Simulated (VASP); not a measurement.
# Mg15S16 (a cell with a defect) in VASP: a series of runs

Mg15S16 (a cell with a defect) is run at these levels: HSE06; tasks: single point.

All numbers are computed with VASP 6.6.1; they aren't measurements. Logs are shortened: lines on timing, memory, paths and dates and some standing lists are left out, and cuts for length are marked.

## 1. The cell of the first run

The cell holds a defect, 31 atoms: a = 9.058 Å, b = 9.058 Å, c = 9.058 Å, α = 109.47°, β = 109.47°, γ = 109.47°.

## 2. Single point, HSE06

POSCAR reads:

```
Mg15S16
1.0
   -5.2297328418      5.2297328418      5.2297328418
    5.2297328418     -5.2297328418      5.2297328418
    5.2297328418      5.2297328418     -5.2297328418
Mg S
15 16
Direct
    0.0034193368      0.0077045250      0.0037772244
    0.0032462474      0.2538494640      0.7573404709
    0.0032735233      0.5001428017      0.4963744162
    0.0033531825      0.7466481186      0.2501726148
    0.2494989387     -0.0000528658      0.7498904917
    0.2497036953      0.2539339154      0.4962589782
    0.2495163737      0.7464195411      0.0035829506
    0.4959628288     -0.0071339470      0.4964133959
    0.4959473033      0.2540135260      0.2501313321
    0.4960795708      0.5002179296      0.0036835998
    0.4960596728      0.7467367384      0.7430456244
    0.7495290595      0.0001637360      0.2501531267
    0.7568820449      0.2537702379      0.0036042279
    0.7496236982      0.5001968810      0.7500858704
    0.7423474342      0.7465406153      0.4963270902
   -0.0005484957     -0.0000832208      0.4999390359
   -0.0105106213      0.2402521720      0.2501391357
   -0.0103090637      0.5003139356     -0.0098376061
   -0.0003756915      0.7498699574      0.7498828246
    0.2495477808      0.0005048772      0.2499180425
    0.2496607378      0.2401949543     -0.0100606778
    0.2494732596      0.4997823945      0.7498109245
    0.2496391027      0.7601332482      0.5098991960
    0.4994143599     -0.0002240477     -0.0002247839
    0.4996277663      0.2500338215      0.7499508272
    0.5097826449      0.5005729672      0.5102616811
    0.5094147919      0.7601111010      0.2500157114
    0.7499528305      0.0002399892      0.7502988081
    0.7492673756      0.2499255271      0.4999946107
    0.7494751041      0.4998413492      0.2499328638
    0.7496655070      0.7500912652      0.0002364386
```

INCAR.step1 reads:

```
  PREC = Accurate
  ENCUT = 520
  EDIFF = 1E-5
  ISMEAR = -1
  SIGMA = 0.01
  LREAL = Auto
  LASPH = T
  NELM = 100
  ALGO = Normal
  ISIF = 2
  LWAVE = T
  LCHARG = F
  GGA = PE
  NELECT = 128.0
  NBANDS = 84
  LUSENCCL = F
```

INCAR.step2 reads:

```
  PREC = Accurate
  ENCUT = 520
  EDIFF = 1E-6
  ISMEAR = -1
  SIGMA = 0.01
  LREAL = Auto
  LASPH = T
  NELM = 100
  ALGO = Normal
  ISIF = 2
  LWAVE = F
  LCHARG = F
  GGA = PE
  LHFCALC = T
  HFSCREEN = 0.2079
  PRECFOCK = Fast
  ISTART = 1
  NELECT = 128.0
  NBANDS = 84
  LUSENCCL = F
```

KPOINTS reads:

```
Automatic mesh
0
Gamma
  1 1 1
```

Potentials or basis: VASP PAW PBE potentials, release 64 (Mg, S).

Launch:

```console
$ cat potpaw_PBE.64/Mg/POTCAR potpaw_PBE.64/S/POTCAR > POTCAR
$ cp INCAR.step1 INCAR
$ mpirun -np 1 vasp_gam > vasp.out
$ cp INCAR.step2 INCAR
$ mpirun -np 1 vasp_gam > vasp.out
```

OUTCAR:

```text
PREC = Accurate
   ENCUT = 520
   EDIFF = 1E-6
   ISMEAR = -1
   LREAL = Auto
   LASPH = T
   NELM = 100
   ISIF = 2
   GGA = PE
   LHFCALC = T
   HFSCREEN = 0.2079
   PRECFOCK = Fast
   ISTART = 1
   NELECT = 128.0

 ion  position               nearest neighbor table
   1  0.003  0.008  0.004-  21 2.58  17 2.58  20 2.61  28 2.61  31 2.66  19 2.66   6 3.64   9 3.64
                             2 3.64  13 3.64
   2  0.003  0.254  0.757-  21 2.58  18 2.58  22 2.61  28 2.61  29 2.65  16 2.65   7 3.64   1 3.64
                            13 3.64  10 3.64
   3  0.003  0.500  0.496-  17 2.58  23 2.58  30 2.62  22 2.62  19 2.65  29 2.66   6 3.64   4 3.64
                            13 3.64  11 3.64
   4  0.003  0.747  0.250-  23 2.58  18 2.58  20 2.62  30 2.62  16 2.65  31 2.65   8 3.64   3 3.64
                             7 3.64  13 3.65
   5  0.249  1.000  0.750-  23 2.51  21 2.51  19 2.61  16 2.61  24 2.61  25 2.62
   6  0.250  0.254  0.496-  17 2.58  26 2.58  20 2.61  22 2.61  25 2.65  16 2.66   9 3.64   1 3.64
                             3 3.64  11 3.64
   7  0.250  0.746  0.004-  18 2.58  27 2.58  22 2.62  20 2.62  19 2.65  24 2.65   2 3.64   4 3.64
                            10 3.64   8 3.64
   8  0.496  0.993  0.496-  23 2.58  27 2.58  28 2.62  20 2.62  29 2.65  25 2.65   4 3.64  15 3.64
                            11 3.64   7 3.64
   9  0.496  0.254  0.250-  21 2.58  26 2.58  30 2.61  20 2.61  29 2.65  24 2.66   6 3.64  15 3.64
                             1 3.64  10 3.64
  10  0.496  0.500  0.004-  21 2.58  27 2.58  30 2.62  22 2.62  31 2.65  25 2.65  15 3.64   9 3.64
                             7 3.64   2 3.64
  11  0.496  0.747  0.743-  26 2.58  23 2.58  28 2.62  22 2.62  24 2.65  31 2.65   8 3.64   3 3.64
                             6 3.64  15 3.65
  12  0.750  0.000  0.250-  27 2.51  17 2.51  29 2.61  16 2.61  24 2.62  31 2.62
  13  0.757  0.254  0.004-  17 2.58  18 2.58  30 2.61  28 2.61  25 2.65  24 2.66   1 3.64   2 3.64
                             3 3.64   4 3.65
  14  0.750  0.500  0.750-  18 2.51  26 2.51  19 2.61  31 2.61  29 2.61  25 2.61
  15  0.742  0.747  0.496-  26 2.58  27 2.58  28 2.62  30 2.62  16 2.65  19 2.65   9 3.64  10 3.64
                             8 3.64  11 3.65
  16  0.999  1.000  0.500-  12 2.61   5 2.61  15 2.65   4 2.65   2 2.65   6 2.66
  17  0.989  0.240  0.250-  12 2.51   3 2.58  13 2.58   6 2.58   1 2.58
  18  0.990  0.500  0.990-  14 2.51   7 2.58   4 2.58  13 2.58   2 2.58
  19  1.000  0.750  0.750-  14 2.61   5 2.61   3 2.65   7 2.65  15 2.65   1 2.66
  20  0.250  0.001  0.250-   1 2.61   6 2.61   9 2.61   4 2.62   7 2.62   8 2.62
  21  0.250  0.240  0.990-   5 2.51   1 2.58   2 2.58   9 2.58  10 2.58
  22  0.249  0.500  0.750-   6 2.61   2 2.61   3 2.62  10 2.62  11 2.62   7 2.62
  23  0.250  0.760  0.510-   5 2.51   4 2.58   8 2.58   3 2.58  11 2.58
  24  0.499  1.000  1.000-   5 2.61  12 2.62  11 2.65   7 2.65  13 2.66   9 2.66
  25  0.500  0.250  0.750-  14 2.61   5 2.62   8 2.65  13 2.65  10 2.65   6 2.65
  26  0.510  0.501  0.510-  14 2.51  15 2.58  11 2.58   6 2.58   9 2.58
  27  0.509  0.760  0.250-  12 2.51   8 2.58   7 2.58  15 2.58  10 2.58
  28  0.750  0.000  0.750-   1 2.61   2 2.61  13 2.61  15 2.62  11 2.62   8 2.62
  29  0.749  0.250  0.500-  12 2.61  14 2.61   8 2.65   9 2.65   2 2.65   3 2.66
  30  0.749  0.500  0.250-   9 2.61  13 2.61   3 2.62  10 2.62  15 2.62   4 2.62
  31  0.750  0.750  0.000-  14 2.61  12 2.62  10 2.65   4 2.65  11 2.65   1 2.66

  LATTYP: Found a body centered cubic cell.
 ALAT       =    10.4594656836

  Lattice vectors:

 A1 = (  -5.2297328418,   5.2297328418,   5.2297328418)
 A2 = (   5.2297328418,  -5.2297328418,   5.2297328418)
 A3 = (   5.2297328418,   5.2297328418,  -5.2297328418)

Analysis of symmetry for initial positions (statically):
=====================================================================
 Subroutine PRICEL returns:
 Original cell was already a primitive cell.

 Routine SETGRP: Setting up the symmetry group for a
 body centered cubic supercell.

 Subroutine GETGRP returns: Found  1 space group operations
 (whereof  1 operations were pure point group operations)
 out of a pool of 48 trial point group operations.

The static configuration has the point symmetry C_1 .

Analysis of symmetry for dynamics (positions and initial velocities):
=====================================================================
 Subroutine PRICEL returns:
 Original cell was already a primitive cell.

 Routine SETGRP: Setting up the symmetry group for a
 body centered cubic supercell.

 Subroutine GETGRP returns: Found  1 space group operations
 (whereof  1 operations were pure point group operations)
 out of a pool of 48 trial point group operations.

The dynamic configuration has the point symmetry C_1 .

 Subroutine INISYM returns: Found  1 space group operations
 (whereof  1 operations are pure point group operations),
 and found     1 'primitive' translations

----------------------------------------------------------------------------------------

                                     Primitive cell

  volume of cell :     572.1350

  direct lattice vectors                    reciprocal lattice vectors
    -5.229732842  5.229732842  5.229732842     0.000000000  0.095607178  0.095607178
     5.229732842 -5.229732842  5.229732842     0.095607178  0.000000000  0.095607178
     5.229732842  5.229732842 -5.229732842     0.095607178  0.095607178  0.000000000

  length of vectors
     9.058162992  9.058162992  9.058162992     0.135208968  0.135208968  0.135208968

  position of ions in fractional coordinates (direct lattice)
     0.003419337  0.007704525  0.003777224
     0.003246247  0.253849464  0.757340471
     0.003273523  0.500142802  0.496374416
     0.003353182  0.746648119  0.250172615
     0.249498939  0.999947134  0.749890492
     0.249703695  0.253933915  0.496258978
[... 23 lines left out ...]
     0.749475104  0.499841349  0.249932864
     0.749665507  0.750091265  0.000236439

  ion indices of the primitive-cell ions
   primitive index   ion index
                 1           1
                 2           2
                 3           3
                 4           4
                 5           5
                 6           6
[... 23 lines left out ...]
                30          30
                31          31

----------------------------------------------------------------------------------------

 KPOINTS: Automatic mesh

Automatic generation of k-mesh.
 Grid dimensions read from file:
 generate k-points for:    1    1    1

 Generating k-lattice:

  Cartesian coordinates                     Fractional coordinates (reciprocal lattice)
     0.000000000  0.095607178  0.095607178     1.000000000  0.000000000  0.000000000
     0.095607178  0.000000000  0.095607178     0.000000000  1.000000000  0.000000000
     0.095607178  0.095607178  0.000000000     0.000000000  0.000000000  1.000000000

  Length of vectors
     0.135208968  0.135208968  0.135208968

  Shift w.r.t. Gamma in fractional coordinates (k-lattice)
     0.000000000  0.000000000  0.000000000

 Subroutine IBZKPT returns following result:
 ===========================================

 Found      1 irreducible k-points:

 Following reciprocal coordinates:
            Coordinates               Weight
  0.000000  0.000000  0.000000      1.000000
   k-points           NKPTS =      1   k-points in BZ     NKDIM =      1   number of bands    NBANDS=     84
   number of dos      NEDOS =    301   number of ions     NIONS =     31
   total plane-waves  NPLWV = 343000
   dimension x,y,z NGX =    70 NGY =   70 NGZ =   70
   dimension x,y,z NGXF=   140 NGYF=  140 NGZF=  140
   ions per type =              15  16
   NGX,Y,Z   is equivalent  to a cutoff of  12.85, 12.85, 12.85 a.u.
   NGXF,Y,Z  is equivalent  to a cutoff of  25.69, 25.69, 25.69 a.u.
 SYSTEM =  unknown system
   PREC   = accura    normal or accurate (medium, high low for compatibility)
   ISTART =      1    job   : 0-new  1-cont  2-samecut
   ICHARG =      0    charge: 1-file 2-atom 10-const
   ISPIN  =      1    spin polarized calculation?
   LNONCOLLINEAR =      F non collinear calculations
   LSORBIT =      F    spin-orbit coupling
   LASPH  =      T    aspherical Exc in radial PAW
   ENCUT  =  520.0 eV  38.22 Ry    6.18 a.u.  16.84 16.84 16.84*2*pi/ulx,y,z
   NELM   =    100;   NELMIN=  2; NELMDL=  0     # of ELM steps
   EDIFF  = 0.1E-05   stopping-criterion for ELM
   LREAL  =      T    real-space projection
   EDIFFG = 0.1E-04   stopping-criterion for IOM
   NSW    =      0    number of steps for IOM
   IBRION =     -1    ionic relax: 0-MD 1-quasi-New 2-CG
   NFREE  =      0    steps in history (QN), initial steepest desc. (CG)
   ISIF   =      2    stress and relaxation
   ISYM   =      3    0-nonsym 1-usesym 2-fastsym
   POTIM  = 0.5000    time-step for ionic-motion
   TEBEG  =    0.0;   TEEND  =   0.0 temperature during run
   PSTRESS=    0.0 pullay stress
   NELECT =     128.0000    total number of electrons
   NUPDOWN=      -1.0000    fix difference up-down
   EMIN   =  10.00;   EMAX   =-10.00  energy-range for DOS
   EFERMI =   0.00;   METHOD = LEGACY
   ISMEAR =    -1;   SIGMA  =   0.01  broadening in eV -4-tet -1-fermi 0-gaus
   EFERMI_NEDOS =   21; number of points for ismear=-14 and -15
   IALGO  =     38    algorithm
   IMIX   =      1    mixing-type and parameters
     AMIX     =   0.40;   BMIX     =  1.00
     AMIX_MAG =   1.60;   BMIX_MAG =  1.00
  volume/ion in A,a.u.               =      18.46       124.55
  Fermi-wavevector in a.u.,A,eV,Ry     =   0.993830  1.878066 13.438441  0.987698
  Thomas-Fermi vector in A             =   2.125739
   LORBIT       =      0    0 simple, 1 ext, 2 COOP (PROOUT), +10 PAW based schemes
   GGA     = PE    functional components
   LHFCALC =     T    Hartree Fock is set to
   PRECFOCK=fast      Normal, Fast or Accurate (Low or Medium for compatibility)
   ENCUT4O =  -1.0   cutoff for four orbital integrals eV
   NKREDX  =     1    reduce k-point grid by
   NKREDY  =     1    reduce k-point grid by
   NKREDZ  =     1    reduce k-point grid by
   AEXX    =    0.2500 exact exchange contribution
   HFSCREEN=    0.2079 screening length (either q_TF or 0.3 A-1)
   HFSCREENC=   0.2079 screening length for correlation (either q_TF or 0.3 A-1)
   ENCUTFOCK=  -1.0 apply spherical cutoff to Coloumb kernel
   IVDW    =     0    specifies the selected vdW correction
   LEPSILON=     F    determine dielectric tensor
   LRPA    =     F    only Hartree local field effects (RPA)
 non-spin polarized calculation
  energy-cutoff  :      520.00
  volume of cell :      572.13
 maximum number of plane-waves:      7794
 NGX is ok and might be reduce to    70
  NGX = 36; NGY = 36; NGZ = 36

 number of electron     127.9999990 magnetization

 Free energy of the ion-electron system (eV)
  ---------------------------------------------------
  ext. energy  EPLUGINS =         0.00000000
  ---------------------------------------------------
  free energy    TOTEN  =      -143.66188506 eV

  energy without entropy =     -143.66188506  energy(sigma->0) =     -143.66188506

 E-fermi :   3.0802     XC(G=0):  -7.9228

 val. band max:        2.7713755992   @ k =   0.0000   0.0000   0.0000
 cond. band min:       6.2855584017   @ k =   0.0000   0.0000   0.0000
 fundamental gap:      3.5141828025
 Fermi energy:         3.0802387702

 k-point     1 :       0.0000    0.0000    0.0000
  band No.  band energies     occupation
      1     -11.1647      2.00000
      2     -10.1293      2.00000
      3     -10.1290      2.00000
      4     -10.1287      2.00000
      5      -9.8194      2.00000
      6      -9.8189      2.00000
[... 68 lines left out ...]
     75       9.3428      0.00000
     76       9.3429      0.00000
 [bands above 76 left out]

------------------------ aborting loop because EDIFF is reached ----------------------------------------

  FORCE on cell =-STRESS in cart. coord.  units (eV):
  Direction    XX          YY          ZZ          XY          YZ          ZX
  --------------------------------------------------------------------------------------
  -------------------------------------------------------------------------------------
  Total        9.9905988      9.9971883      9.9913472     -0.0129186     -0.0187709     -0.0206298
  in kB       27.9771584     27.9956112     27.9792541     -0.0361765     -0.0525651     -0.0577708
  external PRESSURE =      27.9840079 kB  Pullay stress =       0.0000000 kB

 VOLUME and BASIS-vectors are now :
 -----------------------------------------------------------------------------
  energy-cutoff  :      520.00
  volume of cell :      572.13
      direct lattice vectors                 reciprocal lattice vectors
    -5.229732842  5.229732842  5.229732842     0.000000000  0.095607178  0.095607178
     5.229732842 -5.229732842  5.229732842     0.095607178  0.000000000  0.095607178
     5.229732842  5.229732842 -5.229732842     0.095607178  0.095607178  0.000000000

 POSITION                                       TOTAL-FORCE (eV/Angst)
 -----------------------------------------------------------------------------------
      0.04216     -0.00266      0.03842         0.005894      0.000337      0.003583
      5.27128      2.65010     -2.61615         0.006683      0.008548     -0.000626
      5.19440     -0.00259      0.03683        -0.006639      0.000047      0.006234
      5.19557     -2.57890      2.61397        -0.008508      0.004680     -0.001195
      7.84637     -0.00292      2.61254         0.004040     -0.000150      0.002365
      2.61742      2.57318      0.03859         0.001937     -0.005634      0.003954
[... 23 lines left out ...]
      0.00156      2.61260      5.22651         0.004885     -0.002785      0.001531
      0.00346     -0.00099      7.84209         0.002115     -0.003378      0.001086
 -----------------------------------------------------------------------------------
    total drift:                                0.000716     -0.005363     -0.004543

  FREE ENERGIE OF THE ION-ELECTRON SYSTEM (eV)
  ---------------------------------------------------
  free  energy   TOTEN  =      -143.6618850609 eV

  energy  without entropy=     -143.6618850609  energy(sigma->0) =     -143.66188506
```

Run time: 2.8 min. Hardware: 1 × NVIDIA H100 80GB with 1 thread of Intel Xeon Platinum 8481C at 2.70GHz (Sapphire Rapids), shared host; peak memory 1.5 GiB.

Results:

* Free energy: -143.6619 eV
* Largest force: 0.065 eV/Å

Forces on the atoms (eV/Å):
```
Mg   0.006  0.000  0.004
Mg   0.007  0.009 -0.001
Mg  -0.007  0.000  0.006
Mg  -0.009  0.005 -0.001
Mg   0.004  0.000  0.002
Mg   0.002 -0.006  0.004
Mg   0.000  0.008 -0.005
Mg  -0.007 -0.001 -0.006
Mg   0.004 -0.007 -0.001
Mg   0.007  0.000 -0.009
Mg  -0.011 -0.008  0.000
Mg  -0.003 -0.001  0.000
Mg   0.001  0.008  0.007
Mg   0.001  0.000 -0.001
Mg   0.000 -0.007 -0.008
S    0.000  0.001  0.003
S   -0.005  0.001 -0.063
S   -0.004 -0.064  0.000
S    0.004 -0.002  0.001
S   -0.003  0.006 -0.004
S   -0.064  0.004 -0.002
S    0.004 -0.001  0.003
S    0.064  0.001  0.001
S    0.004  0.003  0.005
S    0.002 -0.002 -0.001
S   -0.005  0.061 -0.004
S   -0.003  0.002  0.065
S    0.004 -0.005 -0.001
S   -0.001  0.003  0.005
S    0.005 -0.003  0.002
S    0.002 -0.003  0.001
```

Caveat: the k points lie up to 0.85 Å⁻¹ apart, too coarse for converged energies, forces and pressures; the cell carries a net charge on a neutralising background, which shifts energy and pressure; the cell is charged against a uniform background, so pressure and absolute levels hang on convention; the PAW data sets were made with another functional, which shifts forces and pressure a little.

(Part 1 of 2 ends here.)
